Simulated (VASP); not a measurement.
# BiClO (P4/nmm) in VASP: a series of runs, part 2 of 2

VASP 6.6.1. The steps go on from the part before.

## 3. Single point, r2SCAN (17.43 Å³/atom)

This run uses another cell than the first one, of 17.43 Å³/atom.

File POSCAR:

```
BiClO
1.0
    3.8487755636      0.0000000000      0.0000000000
    0.0000000000      3.8487755636      0.0000000000
    0.0000000000      0.0000000000      7.0597325217
Bi Cl O
2 2 2
Direct
    0.5000000000      0.0000000000      0.3229333571
    0.0000000000      0.5000000000      0.6770666429
    0.0000000000      0.5000000000      0.1410300581
    0.5000000000      0.0000000000      0.8589699419
    0.0000000000      0.0000000000      0.5000000000
    0.5000000000      0.5000000000      0.5000000000
```

File INCAR.step1:

```
SYSTEM = BiClO
PREC = Accurate ; ENCUT = 520
ISMEAR = 0 ; SIGMA = 0.02
LREAL = .False. ; LASPH = .True.
NELM = 80 ; NBANDS = 37
GGA = PE ; ALGO = Normal
EDIFF = 1E-4 ; LWAVE = .True.
LCHARG = .False.
```

File INCAR.step2:

```
SYSTEM = BiClO
PREC = Accurate ; ENCUT = 520
EDIFF = 1E-6 ; ISMEAR = 0
SIGMA = 0.02 ; LREAL = .False.
LASPH = .True. ; NELM = 80
ALGO = Normal ; ISIF = 2
LWAVE = .False. ; LCHARG = .True.
METAGGA = R2SCAN ; LMIXTAU = .True.
LELF = .True. ; LVHAR = .True.
NBANDS = 37 ; ISTART = 1
```

File KPOINTS:

```
Automatic mesh
0
Gamma
  6 6 4
  0 0 0
```

Potentials or basis: VASP PAW PBE potentials, release 64 (Bi_d, Cl, O).

Launch:

```console
$ cat potpaw_PBE.64/Bi_d/POTCAR potpaw_PBE.64/Cl/POTCAR potpaw_PBE.64/O/POTCAR > POTCAR
$ cp INCAR.step1 INCAR
$ mpirun -np 1 vasp_std > vasp.out
$ cp INCAR.step2 INCAR
$ mpirun -np 1 vasp_std > vasp.out
```

OUTCAR:

```text
SYSTEM = BiClO
   PREC = Accurate
   ENCUT = 520
   EDIFF = 1E-6
   ISMEAR = 0
   LREAL = .False.
   LASPH = .True.
   NELM = 80
   ISIF = 2
   METAGGA = R2SCAN
   ISTART = 1

 ion  position               nearest neighbor table
   1  0.500  0.000  0.323-   5 2.29   6 2.29   6 2.29   5 2.29   3 3.01   3 3.01   3 3.01   3 3.01
                             4 3.28   2 3.70   2 3.70   2 3.70   2 3.70
   2  0.000  0.500  0.677-   5 2.29   6 2.29   5 2.29   6 2.29   4 3.01   4 3.01   4 3.01   4 3.01
                             3 3.28   1 3.70   1 3.70   1 3.70   1 3.70
   3  0.000  0.500  0.141-   1 3.01   1 3.01   1 3.01   1 3.01   2 3.28
   4  0.500  0.000  0.859-   2 3.01   2 3.01   2 3.01   2 3.01   1 3.28
   5  0.000  0.000  0.500-   1 2.29   2 2.29   2 2.29   1 2.29
   6  0.500  0.500  0.500-   1 2.29   2 2.29   1 2.29   2 2.29

  LATTYP: Found a simple tetragonal cell.
 ALAT       =     3.8487755636
 C/A-ratio  =     1.8342801249

  Lattice vectors:

 A1 = (   3.8487755636,   0.0000000000,   0.0000000000)
 A2 = (   0.0000000000,   3.8487755636,   0.0000000000)
 A3 = (   0.0000000000,   0.0000000000,   7.0597325217)

Analysis of symmetry for initial positions (statically):
[... 189 lines left out ...]
 Fermi energy:         5.4029590380

 k-point     1 :       0.0000    0.0000    0.0000
  band No.  band energies     occupation
      1     -17.3389      2.00000
      2     -17.0525      2.00000
      3     -17.0460      2.00000
      4     -17.0460      2.00000
      5     -17.0260      2.00000
      6     -16.9883      2.00000
[... 949 lines left out ...]
     36      16.4813      0.00000
     37      17.5044      0.00000

 [... further k-points ...]

------------------------ aborting loop because EDIFF is reached ----------------------------------------

  FORCE on cell =-STRESS in cart. coord.  units (eV):
  Direction    XX          YY          ZZ          XY          YZ          ZX
  --------------------------------------------------------------------------------------
  -------------------------------------------------------------------------------------
  Total        4.1623680      4.1623680      4.1496673      0.0000000      0.0000000      0.0000000
  in kB       63.7701788     63.7701788     63.5755964      0.0000000      0.0000000      0.0000000
  external PRESSURE =      63.7053180 kB  Pullay stress =       0.0000000 kB

 VOLUME and BASIS-vectors are now :
 -----------------------------------------------------------------------------
  energy-cutoff  :      520.00
  volume of cell :      104.58
      direct lattice vectors                 reciprocal lattice vectors
     3.848775564  0.000000000  0.000000000     0.259822893  0.000000000  0.000000000
     0.000000000  3.848775564  0.000000000     0.000000000  0.259822893  0.000000000
     0.000000000  0.000000000  7.059732522     0.000000000  0.000000000  0.141648426

 POSITION                                       TOTAL-FORCE (eV/Angst)
 -----------------------------------------------------------------------------------
      1.92439      0.00000      2.27982         0.000000     -0.000000     -0.124176
      0.00000      1.92439      4.77991         0.000000     -0.000000      0.124176
      0.00000      1.92439      0.99563         0.000000     -0.000000      0.003887
      1.92439      0.00000      6.06410         0.000000      0.000000     -0.003887
      0.00000      0.00000      3.52987         0.000000     -0.000000      0.000000
      1.92439      1.92439      3.52987         0.000000      0.000000      0.000000
 -----------------------------------------------------------------------------------
    total drift:                                0.000000      0.000000      0.000000

  FREE ENERGIE OF THE ION-ELECTRON SYSTEM (eV)
  ---------------------------------------------------
  free  energy   TOTEN  =      -149.3376088191 eV

  energy  without entropy=     -149.3376088191  energy(sigma->0) =     -149.33760882
```

OUTCAR.step1:

```text
SYSTEM = BiClO
   PREC = Accurate
   ENCUT = 520
   ISMEAR = 0
   LREAL = .False.
   LASPH = .True.
[... 1202 lines left out ...]
      1.92439      0.00000      6.06410        -0.000000      0.000000      0.072022
      0.00000      0.00000      3.52987        -0.000000      0.000000     -0.000000
      1.92439      1.92439      3.52987         0.000000     -0.000000     -0.000000
 -----------------------------------------------------------------------------------
    total drift:                                0.000000      0.000000      0.000000

  FREE ENERGIE OF THE ION-ELECTRON SYSTEM (eV)
  ---------------------------------------------------
  free  energy   TOTEN  =       -28.5902797908 eV

  energy  without entropy=      -28.5902797908  energy(sigma->0) =      -28.59027979
```

Wall time 12 min (1 thread of Intel Xeon 8259CL, shared host); peak memory 0.28 GiB.

What came out:

| Item | Value |
| --- | --- |
| Free energy | -149.3376 eV |
| Pressure | 6.4 GPa |
| Largest force | 0.124 eV/Å |
| Band gap on the k mesh | 3.15 eV (least direct gap 3.43 eV) |

Forces on the atoms (eV/Å):
```
Bi   0.000  0.000 -0.124
Bi   0.000  0.000  0.124
Cl   0.000  0.000  0.004
Cl   0.000  0.000 -0.004
O    0.000  0.000  0.000
O    0.000  0.000  0.000
```

Levels at points of the mesh, in eV from the valence-band top:
```tsv
k point	band 25	band 26	band 27	band 28	band 29	band 30	band 31	band 32
(0.00, 0.00, 0.00)	-1.30	-1.26	-1.26	-0.70	3.90	4.55	5.97	5.97
(0.50, 0.00, 0.00)	-1.10	-1.10	-0.07	-0.07	5.22	5.22	5.75	5.75
(0.50, 0.50, 0.00)	-0.75	-0.75	-0.74	-0.74	4.80	4.80	6.70	6.70
(0.00, 0.00, 0.50)	-0.99	-0.99	-0.51	-0.28	3.15	3.69	6.08	6.08
(0.50, 0.00, 0.50)	-0.81	-0.81	-0.12	-0.12	4.99	4.99	5.88	5.88
(0.50, 0.50, 0.50)	-1.77	-1.77	-0.74	-0.74	5.20	5.20	6.95	6.95
```

Caveat: the cell stands under pressure; the PAW data sets were made with another functional, which shifts forces and pressure a little; spin-orbit coupling is left out, which moves the levels of the heavy elements.

## 4. Single point, r2SCAN (18.00 Å³/atom)

This run uses another cell than the first one, of 18.00 Å³/atom.

File POSCAR:

```
BiClO
1.0
    3.8709486757      0.0000000000      0.0000000000
    0.0000000000      3.8709486757      0.0000000000
    0.0000000000      0.0000000000      7.2091664837
Bi Cl O
2 2 2
Direct
    0.5000000000      0.0000000000      0.3263088715
    0.0000000000      0.5000000000      0.6736911285
    0.0000000000      0.5000000000      0.1446636599
    0.5000000000      0.0000000000      0.8553363401
    0.0000000000      0.0000000000      0.5000000000
    0.5000000000      0.5000000000      0.5000000000
```

File INCAR.step1:

```
SYSTEM = BiClO
ALGO = Normal ; EDIFF = 1E-4
ENCUT = 520 ; GGA = PE
ISMEAR = 0 ; LASPH = .TRUE.
LCHARG = .FALSE. ; LREAL = .FALSE.
LWAVE = .TRUE. ; NBANDS = 37
NELM = 100 ; PREC = Accurate
SIGMA = 0.02
```

File INCAR.step2:

```
SYSTEM = BiClO
ALGO = Normal ; EDIFF = 1E-6
ENCUT = 520 ; ISIF = 2
ISMEAR = 0 ; ISTART = 1
LASPH = .TRUE. ; LCHARG = .FALSE.
LMIXTAU = .TRUE. ; LREAL = .FALSE.
LWAVE = .FALSE. ; METAGGA = R2SCAN
NBANDS = 37 ; NELM = 100
PREC = Accurate ; SIGMA = 0.02
```

File KPOINTS:

```
k-points
0
G
  6 6 4
  0 0 0
```

Potentials or basis: VASP PAW PBE potentials, release 64 (Bi_d, Cl, O).

Launch:

```console
$ cat potpaw_PBE.64/Bi_d/POTCAR potpaw_PBE.64/Cl/POTCAR potpaw_PBE.64/O/POTCAR > POTCAR
$ cp INCAR.step1 INCAR
$ mpirun -np 1 vasp_std > vasp.out
$ cp INCAR.step2 INCAR
$ mpirun -np 1 vasp_std > vasp.out
```

OUTCAR:

```text
SYSTEM = BiClO
   EDIFF = 1E-6
   ENCUT = 520
   ISIF = 2
   ISMEAR = 0
   ISTART = 1
   LASPH = .TRUE.
   LREAL = .FALSE.
   METAGGA = R2SCAN
   NELM = 100
   PREC = Accurate

 ion  position               nearest neighbor table
   1  0.500  0.000  0.326-   5 2.31   6 2.31   6 2.31   5 2.31   3 3.03   3 3.03   3 3.03   3 3.03
                             2 3.71   2 3.71   2 3.71   2 3.71
   2  0.000  0.500  0.674-   5 2.31   6 2.31   5 2.31   6 2.31   4 3.03   4 3.03   4 3.03   4 3.03
[... 1175 lines left out ...]
  -------------------------------------------------------------------------------------
  Total        2.4302677      2.4302677      2.3930239      0.0000000      0.0000000      0.0000000
  in kB       36.0449825     36.0449825     35.4925931      0.0000000      0.0000000      0.0000000
  external PRESSURE =      35.8608527 kB  Pullay stress =       0.0000000 kB

 VOLUME and BASIS-vectors are now :
 -----------------------------------------------------------------------------
  energy-cutoff  :      520.00
  volume of cell :      108.02
      direct lattice vectors                 reciprocal lattice vectors
     3.870948676  0.000000000  0.000000000     0.258334606  0.000000000  0.000000000
     0.000000000  3.870948676  0.000000000     0.000000000  0.258334606  0.000000000
     0.000000000  0.000000000  7.209166484     0.000000000  0.000000000  0.138712291

 POSITION                                       TOTAL-FORCE (eV/Angst)
 -----------------------------------------------------------------------------------
      1.93547      0.00000      2.35241         0.000000     -0.000000     -0.114083
      0.00000      1.93547      4.85675        -0.000000     -0.000000      0.114083
      0.00000      1.93547      1.04290        -0.000000     -0.000000     -0.004327
      1.93547      0.00000      6.16626         0.000000      0.000000      0.004327
      0.00000      0.00000      3.60458        -0.000000      0.000000      0.000000
      1.93547      1.93547      3.60458         0.000000     -0.000000      0.000000
 -----------------------------------------------------------------------------------
    total drift:                                0.000000      0.000000      0.000000

  FREE ENERGIE OF THE ION-ELECTRON SYSTEM (eV)
  ---------------------------------------------------
  free  energy   TOTEN  =      -149.4409007271 eV

  energy  without entropy=     -149.4409007271  energy(sigma->0) =     -149.44090073
```

OUTCAR.step1:

```text
SYSTEM = BiClO
   EDIFF = 1E-4
   ENCUT = 520
   GGA = PE
   ISMEAR = 0
[... 1202 lines left out ...]
      0.00000      1.93547      1.04290        -0.000000     -0.000000     -0.074399
      1.93547      0.00000      6.16626        -0.000000      0.000000      0.074399
      0.00000      0.00000      3.60458         0.000000     -0.000000      0.000000
      1.93547      1.93547      3.60458        -0.000000      0.000000      0.000000
 -----------------------------------------------------------------------------------
    total drift:                                0.000000      0.000000      0.000000

  FREE ENERGIE OF THE ION-ELECTRON SYSTEM (eV)
  ---------------------------------------------------
  free  energy   TOTEN  =       -28.7273418724 eV

  energy  without entropy=      -28.7273418724  energy(sigma->0) =      -28.72734187
```

OSZICAR.step1:

```text
N       E                     dE             d eps       ncg     rms          rms(c)
DAV:   1     0.692753800344E+03    0.69275E+03   -0.28249E+04  2220   0.178E+03
DAV:   2     0.700613023149E+02   -0.62269E+03   -0.59929E+03  2332   0.496E+02
DAV:   3    -0.281838359688E+02   -0.98245E+02   -0.96019E+02  2652   0.195E+02
DAV:   4    -0.330472086412E+02   -0.48634E+01   -0.48226E+01  2635   0.455E+01
DAV:   5    -0.332091560878E+02   -0.16195E+00   -0.16188E+00  2937   0.881E+00    0.127E+01
DAV:   6    -0.287816686420E+02    0.44275E+01   -0.15158E+01  3384   0.421E+01    0.536E+00
DAV:   7    -0.287286440641E+02    0.53025E-01   -0.33343E+00  2508   0.968E+00    0.324E+00
DAV:   8    -0.287337677665E+02   -0.51237E-02   -0.57203E-01  2660   0.403E+00    0.150E+00
DAV:   9    -0.287259051090E+02    0.78627E-02   -0.53133E-02  3268   0.187E+00    0.525E-01
DAV:  10    -0.287272657694E+02   -0.13607E-02   -0.14550E-02  2626   0.896E-01    0.110E-01
DAV:  11    -0.287273418724E+02   -0.76103E-04   -0.90439E-04  2894   0.206E-01
   1 F= -.28727342E+02 E0= -.28727342E+02  d E =-.478707E-33
```

Run time: 11 min. Hardware: 1 thread of Intel Xeon 8259CL, shared host; peak memory 0.29 GiB.

Results:

* Free energy: -149.4409 eV
* Pressure: 3.6 GPa
* Largest force: 0.114 eV/Å
* Band gap on the k mesh: 3.10 eV (least direct gap 3.42 eV)

Forces in eV/Å, atoms in the order of the input:
```
Bi   0.000  0.000 -0.114
Bi   0.000  0.000  0.114
Cl   0.000  0.000 -0.004
Cl   0.000  0.000  0.004
O    0.000  0.000  0.000
O    0.000  0.000  0.000
```

Caveat: the cell stands under pressure; the PAW data sets were made with another functional, which shifts forces and pressure a little; spin-orbit coupling is left out, which moves the levels of the heavy elements. A k mesh can miss the band edges.

## 5. Overview

```tsv
cell	gap on the mesh (eV)	pressure (GPa)	largest force (eV/Å)
a = 3.820, b = 3.820, c = 6.931 Å, 6 atoms, atomic positions A	3.18	10.0	0.12
a = 3.849, b = 3.849, c = 7.060 Å, 6 atoms, atomic positions B	3.15	6.4	0.12
a = 3.871, b = 3.871, c = 7.209 Å, 6 atoms, atomic positions C	3.10	3.6	0.11
```

Alike in all rows: task single point; level r2SCAN; potentials or basis VASP PAW PBE potentials, release 64 (Bi_d, Cl, O); no spin polarisation; k mesh 6 × 6 × 4; cutoff (eV) 520; smearing gaussian 0.02 eV.

Caveats: the cell stands under pressure; the PAW data sets were made with another functional, which shifts forces and pressure a little; spin-orbit coupling is left out, which moves the levels of the heavy elements.

Absolute energies hang on the potentials; compare differences alone.
